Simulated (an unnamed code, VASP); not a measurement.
**CdS: VASP beside the unnamed code**

Wanted: the spread between two codes on one cell, functional and k mesh. The cell is taken from a series of VASP runs on this material, whose earlier steps may have relaxed, scaled or displaced it; both programs get it as it stands. Other levels of theory on this material are compared in a session of their own.

Program: the unnamed code. Level of theory: plane waves, with VASP 6.6.1 beside it; band structure at LDA, spin-orbit coupling. Results are calculated unless marked as measured.

### 1. Set-up

It takes space group Fm-3m (No. 225, cubic). The conventional cell has a = 5.506 Å, b = 5.506 Å, c = 5.506 Å, α = 90.00°, β = 90.00°, γ = 90.00°. Nearest to Cd lie 6 S at 2.75 Å. Nearest to S lie 6 Cd at 2.75 Å. Farther neighbours and most contacts between anions are not listed.

As a file:

```cif
data_structure
_symmetry_space_group_name_H-M 'Fm-3m'
_symmetry_Int_Tables_number 225
_cell_length_a 5.5065
_cell_length_b 5.5065
_cell_length_c 5.5065
_cell_angle_alpha 90.000
_cell_angle_beta 90.000
_cell_angle_gamma 90.000
_cell_volume 166.96
loop_
_atom_site_label
_atom_site_type_symbol
_atom_site_symmetry_multiplicity
_atom_site_Wyckoff_symbol
_atom_site_fract_x
_atom_site_fract_y
_atom_site_fract_z
_atom_site_occupancy
Cd1 Cd 4 a 0.00000 0.00000 0.00000 1
S1 S 4 b 0.50000 0.00000 0.00000 1
```

### 2. VASP: band structure, LDA, spin-orbit coupling

A single point gives forces, pressure and levels at one fixed geometry, so differences don't come from the geometry; what else differs is listed under the comparison.

Lines of VASP's logs that name or quote its potential files are left out.

File INCAR:

```
SYSTEM = CdS
PREC = Accurate
ENCUT = 350
EDIFF = 1E-06
NELM = 100
ISMEAR = 0
SIGMA = 0.03
LREAL = .FALSE.
ALGO = Normal
GGA = CA
LNONCOLLINEAR = .TRUE.
MAGMOM = 0 0 0 0 0 0
NBANDS = 30
GGA_COMPAT = .FALSE.
LASPH = .TRUE.
LSORBIT = .TRUE.
LORBIT = 11
LWAVE = .FALSE.
LCHARG = .FALSE.
KPAR = 4
```

File POSCAR:

```
CdS
1.0
    0.0000000000      2.7532440000      2.7532440000
    2.7532440000      0.0000000000      2.7532440000
    2.7532440000      2.7532440000      0.0000000000
Cd S
1 1
Direct
    0.0000000000      0.0000000000      0.0000000000
    0.5000000000      0.5000000000      0.5000000000
```

File KPOINTS:

```
Automatic mesh
0
Gamma
6 6 6
0 0 0
```

File KPOINTS_OPT:

```
Line mode
10
Line-mode
Reciprocal
  0.00000000   0.00000000   0.00000000 GAMMA
  0.50000000   0.00000000   0.50000000 X

  0.50000000   0.00000000   0.50000000 X
  0.50000000   0.25000000   0.75000000 W

  0.50000000   0.25000000   0.75000000 W
  0.37500000   0.37500000   0.75000000 K

  0.37500000   0.37500000   0.75000000 K
  0.00000000   0.00000000   0.00000000 GAMMA

  0.00000000   0.00000000   0.00000000 GAMMA
  0.50000000   0.50000000   0.50000000 L

  0.50000000   0.50000000   0.50000000 L
  0.62500000   0.25000000   0.62500000 U

  0.62500000   0.25000000   0.62500000 U
  0.50000000   0.25000000   0.75000000 W

  0.50000000   0.25000000   0.75000000 W
  0.50000000   0.50000000   0.50000000 L

  0.50000000   0.50000000   0.50000000 L
  0.37500000   0.37500000   0.75000000 K

  0.62500000   0.25000000   0.62500000 U
  0.50000000   0.00000000   0.50000000 X
```

PAW data sets: Cd and S (LDA family, release 64).

Run with:

```console
mpirun -np 4 vasp_ncl
```

Numbers of over 12 decimals in the logs are rounded to 6 here.

The program printed:

```text
[banner, memory and clock lines left out]
running    4 mpi-ranks, on    1 nodes
 distrk:  each k-point on    1 cores,    4 groups
 distr:  one band on    1 cores,    1 groups

 POSCAR found type information on POSCAR CdS
 POSCAR found :  2 types and       2 ions
 LDA part: xc-table for (Slater(with rela. corr.)+CA(PZ))
 , standard interpolation
 POSCAR, INCAR and KPOINTS ok, starting setup
 FFT: planning ... GRIDC
 FFT: planning ... GRID_SOFT
 FFT: planning ... GRID
 WAVECAR not read
 entering main loop
       N       E                     dE             d eps       ncg     rms          rms(c)
DAV:   1     0.974620602278E+02    0.97462E+02   -0.71634E+03  1008   0.827E+02
DAV:   2    -0.307368556246E+01   -0.10054E+03   -0.95863E+02  1076   0.253E+02
DAV:   3    -0.773969025860E+01   -0.46660E+01   -0.46419E+01  1126   0.564E+01
DAV:   4    -0.777090309934E+01   -0.31213E-01   -0.31204E-01  1114   0.448E+00
DAV:   5    -0.777123752962E+01   -0.33443E-03   -0.33442E-03  1098   0.451E-01    0.737E+00
DAV:   6    -0.724378403748E+01    0.52745E+00   -0.76625E-01  1248   0.122E+01    0.616E+00
DAV:   7    -0.721837767797E+01    0.25406E-01   -0.19989E-01  1092   0.334E+00    0.309E+00
DAV:   8    -0.721336865230E+01    0.50090E-02   -0.30132E-02  1074   0.203E+00    0.430E-01
DAV:   9    -0.721103630488E+01    0.23323E-02   -0.51717E-03  1138   0.974E-01    0.190E-01
DAV:  10    -0.721103521235E+01    0.10925E-05   -0.55383E-04  1116   0.173E-01    0.650E-02
DAV:  11    -0.721110202770E+01   -0.66815E-04   -0.48669E-04  1094   0.188E-01    0.766E-02
DAV:  12    -0.721104339976E+01    0.58628E-04   -0.67039E-05  1098   0.717E-02    0.502E-02
DAV:  13    -0.721099679251E+01    0.46607E-04   -0.65705E-05  1068   0.577E-02    0.783E-03
DAV:  14    -0.721099653530E+01    0.25721E-06   -0.12109E-05  1122   0.239E-02    0.265E-03
DAV:  15    -0.721099652632E+01    0.89744E-08   -0.26465E-07   612   0.540E-03
   1 F= -.72109965E+01 E0= -.72106638E+01  d E =-.665359E-03  mag=     0.0000    -0.0000     0.0000
 Start KPOINTS_OPT (optional k-point list driver)
k-point batch [1-16\100]
       N       E                     dE             ncg
DAV:   1     0.651153986686E+03   -0.49472E+04      992
DAV:   2    -0.979941751000E+03   -0.16311E+04     1108
DAV:   3    -0.105078272357E+04   -0.70841E+02     1148
DAV:   4    -0.105120618648E+04   -0.42346E+00     1146
DAV:   5    -0.105121044046E+04   -0.42540E-02     1170
DAV:   6    -0.105121050594E+04   -0.65485E-04     1146
DAV:   7    -0.105121050720E+04   -0.12542E-05     1096
DAV:   8    -0.105121050724E+04   -0.46030E-07      824
[...]
k-point batch [97-100\100]
       N       E                     dE             ncg
DAV:   1     0.646203080254E+04   -0.20548E+04      240
DAV:   2     0.606754531065E+04   -0.39449E+03      276
DAV:   3     0.605125833459E+04   -0.16287E+02      314
DAV:   4     0.605117813748E+04   -0.80197E-01      270
DAV:   5     0.605117727709E+04   -0.86039E-03      320
DAV:   6     0.605117726453E+04   -0.12560E-04      270
DAV:   7     0.605117726432E+04   -0.21174E-06      288
```

OUTCAR, selected parts (step 2):

```text
ion  position               nearest neighbor table
   1  0.000  0.000  0.000-   2 2.75   2 2.75   2 2.75   2 2.75   2 2.75   2 2.75
   2  0.500  0.500  0.500-   1 2.75   1 2.75   1 2.75   1 2.75   1 2.75   1 2.75

  LATTYP: Found a face centered cubic cell.
 ALAT       =     5.5064880000

 Subroutine GETGRP returns: Found 48 space group operations
 (whereof 48 operations were pure point group operations)

The static configuration has the point symmetry O_h .

 Found     16 irreducible k-points:

   k-points           NKPTS =     16   k-points in BZ     NKDIM =     16   number of bands    NBANDS=     30

   dimension x,y,z NGX =    24 NGY =   24 NGZ =   24
   dimension x,y,z NGXF=    48 NGYF=   48 NGZF=   48

   ENCUT  =  350.0 eV  25.72 Ry    5.07 a.u.   5.94  5.94  5.94*2*pi/ulx,y,z

   NELECT =      18.0000    total number of electrons

 k-points in reciprocal lattice and weights: Automatic mesh
   0.00000000  0.00000000  0.00000000       0.005
   0.16666667  0.00000000  0.00000000       0.037
   0.33333333  0.00000000  0.00000000       0.037
   0.50000000  0.00000000  0.00000000       0.019
   0.16666667  0.16666667  0.00000000       0.028
   0.33333333  0.16666667  0.00000000       0.111
   0.50000000  0.16666667  0.00000000       0.111
  -0.33333333  0.16666667  0.00000000       0.111
  -0.16666667  0.16666667  0.00000000       0.056
[...]
-0.33333333  0.33333333  0.16666667       0.111
  -0.33333333  0.50000000  0.16666667       0.056

 average (electrostatic) potential at core
       1 -38.9028       2 -88.4160

 E-fermi :   2.5740

 k-point     1 :       0.0000    0.0000    0.0000
  band No.  band energies     occupation
    ...
     14       1.7459      1.00000
     15       1.8814      1.00000
     16       1.8814      1.00000
     17       1.8814      1.00000
     18       1.8814      1.00000
     19       3.1600      0.00000
     20       3.1600      0.00000
     21      11.7005      0.00000
     22      11.7005      0.00000
     23      11.7005      0.00000
    ...

 k-point     2 :       0.1667    0.0000    0.0000
  band No.  band energies     occupation
    ...
     14       0.1056      1.00000
     15       1.9622      1.00000
     16       1.9622      1.00000
     17       2.0351      1.00000
     18       2.0351      1.00000
     19       4.8486      0.00000
     20       4.8486      0.00000
     21       9.9162      0.00000
     22       9.9162      0.00000
     23      10.7293      0.00000
    ...

 k-point     3 :       0.3333    0.0000    0.0000
  band No.  band energies     occupation
    ...
     14      -1.6229      1.00000
     15       2.3353      1.00000
     16       2.3353      1.00000
     17       2.3743      1.00000
     18       2.3743      1.00000
     19       5.9493      0.00000
     20       5.9493      0.00000
     21       8.8176      0.00000
     22       8.8176      0.00000
     23       8.9845      0.00000
    ...

  Total       -1.7921964     -1.7921964     -1.7921964      0.0000000      0.0000000      0.0000000
  in kB      -68.7910720    -68.7910720    -68.7910720      0.0000000      0.0000000      0.0000000
  external PRESSURE =     -68.7910720 kB  Pullay stress =       0.0000000 kB

  energy-cutoff  :      350.00
  volume of cell :       41.74
      direct lattice vectors                 reciprocal lattice vectors
     0.000000000  2.753244000  2.753244000    -0.181603955  0.181603955  0.181603955
     2.753244000  0.000000000  2.753244000     0.181603955 -0.181603955  0.181603955
     2.753244000  2.753244000  0.000000000     0.181603955  0.181603955 -0.181603955

 POSITION                                       TOTAL-FORCE (eV/Angst)
 -----------------------------------------------------------------------------------
      0.00000      0.00000      0.00000         0.000000     -0.000000     -0.000000
      2.75324      2.75324      2.75324        -0.000000      0.000000      0.000000
 -----------------------------------------------------------------------------------
    total drift:                                0.000000     -0.000000     -0.000000

  FREE ENERGIE OF THE ION-ELECTRON SYSTEM (eV)
  ---------------------------------------------------
  free  energy   TOTEN  =        -7.2109965263 eV

  energy  without entropy=       -7.2103311668  energy(sigma->0) =       -7.21066385

 Spin-Orbit-Coupling matrix elements
 Ion:    1  E_soc:     -0.0547413
 Ion:    2  E_soc:     -0.0025325

 total charge
# of ion       s       p       d       tot
------------------------------------------
    1        0.398   0.246   9.551  10.195
    2        1.342   2.329   0.000   3.671
--------------------------------------------------
tot          1.740   2.575   9.551  13.866

 magnetization (x)
# of ion       s       p       d       tot
------------------------------------------
    1        0.000   0.000   0.000   0.000
    2        0.000   0.000   0.000   0.000
--------------------------------------------------
tot          0.000   0.000   0.000   0.000

 magnetization (y)
# of ion       s       p       d       tot
------------------------------------------
    1        0.000   0.000  -0.000  -0.000
    2        0.000  -0.000   0.000  -0.000
--------------------------------------------------
tot          0.000  -0.000  -0.000  -0.000

 magnetization (z)
# of ion       s       p       d       tot
------------------------------------------
    1        0.000  -0.000  -0.000  -0.000
    2        0.000  -0.000   0.000  -0.000
--------------------------------------------------
tot          0.000  -0.000  -0.000  -0.000

[... 3 further parts left out ...]
```

The run ends at a pressure of -6.88 GPa.

### 3. The unnamed code: band structure, LDA, spin-orbit coupling

The unnamed code runs on its fully relativistic PAW (standard-fr) files.

The same cell, functional (in two slightly different forms), mesh and smearing now go to the unnamed code, which takes its cutoff from its data sets.

File input.yaml:

```yaml
crystal:
  lattice:
    - [0.0, 2.753244, 2.753244]
    - [2.753244, 0.0, 2.753244]
    - [2.753244, 2.753244, 0.0]
  atoms:
    - { symbol: Cd, position: [0.0, 0.0, 0.0] }
    - { symbol: S, position: [0.5, 0.5, 0.5] }
hamiltonian:
  xc: lda
  pseudopotentials: { kind: paw_fr }
magnetization:
  noncollinear: true
  spin_orbit: true
kpoints:
  mp_grid: { grid: [6, 6, 6] }
  band_path:
    path:
      - [0.0, 0.0, 0.0]
      - [0.16667, 0.0, 0.16667]
      - [0.33333, 0.0, 0.33333]
      - [0.5, 0.0, 0.5]
      - [0.5, 0.08333, 0.58333]
      - [0.5, 0.19444, 0.69444]
      - [0.5, 0.25, 0.75]
      - [0.45833, 0.29167, 0.75]
      - [0.40278, 0.34722, 0.75]
      - [0.375, 0.375, 0.75]
      - [0.20833, 0.20833, 0.41667]
      - [0.08333, 0.08333, 0.16667]
      - [0.0, 0.0, 0.0]
      - [0.22222, 0.22222, 0.22222]
      - [0.38889, 0.38889, 0.38889]
      - [0.51389, 0.47222, 0.51389]
      - [0.55556, 0.38889, 0.55556]
      - [0.61111, 0.27778, 0.61111]
      - [0.61111, 0.25, 0.63889]
      - [0.56944, 0.25, 0.68056]
      - [0.51389, 0.25, 0.73611]
      - [0.5, 0.27778, 0.72222]
      - [0.5, 0.38889, 0.61111]
      - [0.5, 0.47222, 0.52778]
      - [0.48611, 0.48611, 0.52778]
      - [0.43056, 0.43056, 0.63889]
      - [0.38889, 0.38889, 0.72222]
      - [0.59722, 0.19444, 0.59722]
      - [0.55556, 0.11111, 0.55556]
      - [0.5, 0.0, 0.5]
    npoints: 1
scf:
  occupations: { method: gaussian, width: 0.03 }
  n_extra_bands: 14
output:
  forces: true
  stress: true
  eigenvalues: true
```

Run with:

```console
dft run input.yaml --threads 2 --pin off --max-ram 4608MiB --backend cpu --events-out ev --progress --plain --runs-dir out
```

The program printed:

```text
scf.n_extra_bands = 14 over 26 filled bands (N_el = 26.0): the run solves 40 bands
Engine: dft, aarch64-unknown-linux-gnu
Pseudopotentials: kind: paw_fr
Pseudopotential: Cd, paw_fr, valence charge 20, recommended cutoff 420 eV (normal), Cd.paw#standard-fr
Pseudopotential: S, paw_fr, valence charge 6, recommended cutoff 420 eV (normal), S.paw#standard-fr
Functional definition: SPW92
  exchange = slater_x
  correlation = pw_c
non-collinear run that drives no moment, with spin-orbit: no starting moment large enough to seed its density (crystal.atoms[].spin), no starting occupations that ask for one, no magnetisation constraint and no magnetic field, so the semilocal B_xc is pinned to zero
Crystal: 2 atoms, lattice volume = 41.741 Å³
Basis set: ecut = 420 eV, 869 PW (Γ)
Bands: 40, of which v1, the nominal top of the filled ones, is band 26 counted from 1 (25 counted from 0)
Symmetry: 48 space group operations + 48 with time reversal
Magnetic group: BNS 225.117 (UNI 1619), of the structure as read, at distance tolerance 3.5e-5 Å
k-points: 16 of 216
Projection manifold: j_resolved (fully-relativistic pseudo-atomic orbitals)
Non-local potential: Cd, projectors of the file, l = 0: 3, l = 1: 4, l = 2: 4, l = 3: 2
Non-local potential: S, projectors of the file, l = 0: 2, l = 1: 4, l = 2: 4
PAW form: soft (Blöchl's): semilocal exchange-correlation on the pseudo side does not see the compensation charge
PAW frozen core: Cd, regenerated for the run's functional, and the local potential with it (the file was generated under x = pbe(κ = 0.804, μ = 0.219515), c = pbe(β = 0.066725))
PAW frozen core: S, regenerated for the run's functional, and the local potential with it (the file was generated under x = pbe(κ = 0.804, μ = 0.219515), c = pbe(β = 0.066725))
PAW one-centre angular grid: Cd, 590 points (default); XC on 64 Gauss nodes
PAW one-centre angular grid: S, 110 points (default); XC on 64 Gauss nodes
Initial density: superposition of atomic densities (chi_scale 0.1, normalization cell, long waves kept (reshape's long-wave potential 0.00 eV rms))
Initial wavefunctions: pseudopotential atomic-orbital guess
Functional: x = slater, c = lda
SCF iter   1: F=—  HF=-8991.062351 eV  |F-HF|=—  |Δ(HF+E_count)|=         —  Δρ=2.53e-2  dr2=1.89e-1  dr2_m=0.00e0 (ungated)  ethr=3.10e-3  |M|=0.00e0 ∫|m|=0.00e0 μB  |m|>n=0.0e0 m-floor=0.0e0 τ_xc=0.0e0  β_m=0.30  ⟨swp⟩=7.2  Hψ=1489  notcnv=0  defer=32
preconditioner: auto → none  [insulator: Δε(μ)=0.201 eV  Ē_g=15.061 eV  σ=0.030 eV  W_gap=1.00  n_scr=14 (ndim 8)  ℏωp=24.4 eV  f_vac=0.000  D(μ)=0.00/eV (n_scr^D=0)  ε∞_Penn≈3.6]
SCF iter   2: F=—  HF=-8991.019755 eV  |F-HF|=—  |Δ(HF+E_count)|=   4.26e-2  Δρ=1.40e-2  dr2=4.34e-2  dr2_m=0.00e0 (ungated)  ethr=7.27e-4  |M|=0.00e0 ∫|m|=0.00e0 μB  |m|>n=0.0e0 m-floor=0.0e0 τ_xc=0.0e0  β_m=0.42  ⟨swp⟩=2.2  Hψ=467  notcnv=0  defer=98
SCF iter   3: F=—  HF=-8991.012954 eV  |F-HF|=—  |Δ(HF+E_count)|=   6.80e-3  Δρ=4.94e-3  dr2=4.42e-3  dr2_m=0.00e0 (ungated)  ethr=1.67e-4  |M|=0.00e0 ∫|m|=0.00e0 μB  |m|>n=0.0e0 m-floor=0.0e0 τ_xc=0.0e0  β_m=0.57  ⟨swp⟩=3.0  Hψ=411  notcnv=0  defer=102
SCF iter   4: F=—  HF=-8991.012791 eV  |F-HF|=—  |Δ(HF+E_count)|=   1.63e-4  Δρ=6.61e-4  dr2=1.20e-4  dr2_m=0.00e0 (ungated)  ethr=1.70e-5  |M|=0.00e0 ∫|m|=0.00e0 μB  |m|>n=0.0e0 m-floor=0.0e0 τ_xc=0.0e0  β_m=0.52  ⟨swp⟩=1.1  Hψ=273  notcnv=0  defer=102
SCF iter   5: F=—  HF=-8991.012770 eV  |F-HF|=—  |Δ(HF+E_count)|=   2.10e-5  Δρ=1.91e-4  dr2=1.30e-5  dr2_m=0.00e0 (ungated)  ethr=4.63e-7  |M|=0.00e0 ∫|m|=0.00e0 μB  |m|>n=0.0e0 m-floor=0.0e0 τ_xc=0.0e0  β_m=0.54  ⟨swp⟩=2.2  Hψ=429  notcnv=0  defer=102
SCF iter   6: F=—  HF=-8991.012746 eV  |F-HF|=—  |Δ(HF+E_count)|=   2.42e-5  Δρ=5.72e-5  dr2=1.56e-6  dr2_m=0.00e0 (ungated)  ethr=5.00e-8  |M|=0.00e0 ∫|m|=0.00e0 μB  |m|>n=0.0e0 m-floor=0.0e0 τ_xc=0.0e0  β_m=0.67  ⟨swp⟩=2.0  Hψ=378  notcnv=0  defer=102
SCF iter   7: F=-8991.012745 eV  HF=-8991.012745 eV  |F-HF|=1.18e-8  |Δ(HF+E_count)|=   4.00e-7  Δρ=9.59e-6  dr2=2.59e-8  dr2_m=0.00e0 (ungated)  ethr=3.85e-10  |M|=0.00e0 ∫|m|=0.00e0 μB  |m|>n=0.0e0 m-floor=0.0e0 τ_xc=0.0e0  ⟨swp⟩=8.5  Hψ=1443  notcnv=0
SCF 1 converged in 7 iterations: F = -8991.012745 eV  dr2 = 2.59e-8
  greatest PAW one-centre occupation: 1.000 electrons in one spin orbital (limit 2), on the Cd atom at site 0 (counted from 0), in its partial waves of l = 0
NSCF: frozen V_eff on 30 k-points
SCF converged after 7 iterations
Magnetization: |M| = 0.0000 μB,  M = (+0.0000, +0.0000, +0.0000) μB
Absolute magnetization: 0.0000 μB (∫|m|)
  site 0: m = (+0.0000, +0.0000, +0.0000) μB, |m| = 0.0000 μB  (R = 1.14 Å)
  site 1: m = (+0.0000, +0.0000, +0.0000) μB, |m| = 0.0000 μB  (R = 1.14 Å)
Free energy (F): -8991.012745 eV
Harris-Foulkes:  -8991.012745 eV  (|F-HF|=1.18e-8)
Internal energy: -8991.012098 eV  (E = F + TS)
E sigma→0 (E₀):  -8991.012422 eV
Entropy (-TS):   -0.000648 eV (-0.324 meV/atom)
Fermi energy:    9.114582 eV
--- Per-component energies (eV) ---
  E_band       = -454.064458
  E_kinetic    = 610.766222
  E_local      = -3575.162541  (includes V_loc(G=0)·N_el)
  E_nonlocal   = 69.403602
  E_hartree    = 1648.195876
  E_xc         = -270.902333
  E_vxc        = -307.993014  (∫ρ·V_xc dr)
  E_paw        = -4518.550193  (= ΣΔE_a)
  E_vpaw       = -547.473464  (= ΣTr[D̂ρ^β])
  E_aug_tail   = 0.000013  (compensation charges beyond the density's cutoff)
  E_ewald      = -2955.687317
  E_core_change = 0.924573  (= ΣΔE_core)
  E_smearing   = -0.000648  (= −TS)
  E_closure    = -0.000000  (closes the sum)
  Σ components = -8991.012745   (vs F -8991.012745, Δ=0.00e0)
--- Forces (eV/Å), atoms counted from 1 ---
  atom   1  Cd     0.00000000     0.00000000     0.00000000
  atom   2  S     -0.00000000    -0.00000000    -0.00000000
  max |Σ_I F_I| component: 6.55e-29 eV/Å
--- Stress (GPa, compression-positive) ---
       -6.901855       0.000000       0.000000
       -0.000000      -6.901855      -0.000000
       -0.000000       0.000000      -6.901855
  P = ⅓ Tr σ = -6.9019 GPa (-69.019 kbar)
--- Band table (eV; the first three rows and the last of 16) ---
  k-point 0: bands = [... 22 lower, 8.4071, 8.4071, 8.4071, 8.4071, 9.6835, 9.6835, 18.1819, 18.1819, ... 10 higher]
  k-point 1: bands = [... 22 lower, 8.4914, 8.4914, 8.5652, 8.5652, 11.3762, 11.3762, 16.4101, 16.4101, ... 10 higher]
  k-point 2: bands = [... 22 lower, 8.8740, 8.8740, 8.9135, 8.9135, 12.4805, 12.4805, 15.3246, 15.3246, ... 10 higher]
  k-point 15: bands = [... 22 lower, 6.3169, 6.3169, 6.4547, 6.4547, 11.2854, 11.2854, 15.7663, 15.7663, ... 10 higher]
```

Wall time 9.6 s (2 threads of Arm Neoverse N1, shared host); peak memory 0.38 GiB.

The column dr2 measures how far the density is from self-consistency, as an energy; F and HF (Harris–Foulkes) agree once it is small.

### 4. Comparison

Known differences besides the potentials themselves: spin-orbit coupling enters by fully relativistic files in the unnamed code and inside the spheres in VASP; the two LDA forms differ slightly; the data sets hold 26 valence electrons in the unnamed code (fully relativistic PAW (standard-fr) files) and 18 in VASP; the cutoff is 420 eV in the unnamed code and 350 eV in VASP; VASP's log shows a relativistic correction to its local exchange, the unnamed code's none. Total energies have different zeros and are not compared.

Both answers:

```
      quantity  unnamed  VASP  difference
pressure (GPa)   -6.90  -6.88       -0.02
```

Levels from 3 eV below to 2 eV above the Fermi level differ by 8 meV r.m.s. and 17 meV at most; each VASP level is matched to the nearest of the unnamed code, which flatters the figure a little. The unnamed code's pressure holds a Pulay correction of 0.02 GPa; VASP's holds none.

### 5. What came out

```json
{
  "r.m.s. difference of levels near the Fermi level (band structure, LDA, spin-orbit coupling)": "7.8 meV"
}
```

What this shows: The r.m.s. difference of levels near the Fermi level is 7.8 meV (band structure, LDA, spin-orbit coupling), within the 80 meV picked in this series as the mark of a large difference. 7 further runs of this series are not shown here. Such differences can come from data sets, numerical settings and the points named under the comparisons, not from the functional's error against experiment.

[Lines on the potential files, build, host, timing and source positions are cut from VASP's logs without a mark.]

[Logs are printed without paths, hosts, clocks, repeated set-up lines and the standing remarks that a program may print on its own settings, such as how far it seeks lower states.]

[Hosts, paths, dates, database ids (printed as entryN), source tags and the programs' standing remarks are cut or masked in the printed files.]
